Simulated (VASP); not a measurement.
## Ge (diamond): computed properties

Computed with PBEsol GGA, VASP's PBE PAW potentials (set 64) (plane waves; VASP).

For Ge, the space group is Fd-3m (227) and the cell comes out as a = 5.6639 Å, b = 5.6639 Å, c = 5.6639 Å, α = 90.00°, β = 90.00°, γ = 90.00°. The volume per atom is 22.71 Å³/atom, the band gap (over mesh and band path) is none (metal, semimetal or under 0.01 eV) and the Hill bulk modulus is 69.1 GPa. The Hill shear modulus is 48.1 GPa and the Poisson's ratio comes out as 0.218. The band gap with spin-orbit coupling is none (metallic) and the density comes out as 5.31 g/cm³. The optical Γ-point spectrum comes out as 285 (×3) cm⁻¹, the C11 is 117 GPa and the C12 is 45.3 GPa. The C44 is 58.6 GPa.

```cif
data_Ge8
_chemical_formula_sum 'Ge8'
_space_group_name_H-M_alt 'Fd-3m :1'
_space_group_IT_number 227
_space_group_name_Hall 'F 4d 2 3 -1d'
_cell_length_a 5.66389
_cell_length_b 5.66389
_cell_length_c 5.66389
_cell_angle_alpha 90.000
_cell_angle_beta 90.000
_cell_angle_gamma 90.000
loop_
_atom_site_label
_atom_site_type_symbol
_atom_site_symmetry_multiplicity
_atom_site_Wyckoff_symbol
_atom_site_fract_x
_atom_site_fract_y
_atom_site_fract_z
_atom_site_occupancy
Ge1 Ge 8 b 0.50000 0.50000 0.50000 1
```
(The calculation used a cell of 2 atoms; values per cell refer to that cell.)

Measured: gap 0.79 eV (computed value off by -0.79 eV), as given by Anna Miglio et al., npj Computational Materials (2020), arXiv:2011.12765 [measured zero-point renormalisation of 52 meV added back]; a 5.644 Å at 0 K (computed value off by +0.4 %), as given by Daniel Mejia-Rodriguez et al., Physical Review B (2018), arXiv:1807.09216 [static lattice: zero-point anharmonic expansion removed]; bulk modulus 75.8 GPa (computed value off by -8.8 %), shear modulus 55.3 GPa (computed value off by -13.1 %), as given by Cormac Toher et al., Physical Review Materials (2017), arXiv:1611.05714. The calculation is for a static lattice, while the measured bulk modulus, shear modulus hold thermal and zero-point effects. These soften the crystal, so they don't explain why the computed moduli are too low. Ge is a semiconductor: the missing gap is a failure of PBEsol, not a property of the material.

The compound is Ge in the diamond structure. It was relaxed first. Symmetry was kept, so distortions that lower it aren't found.
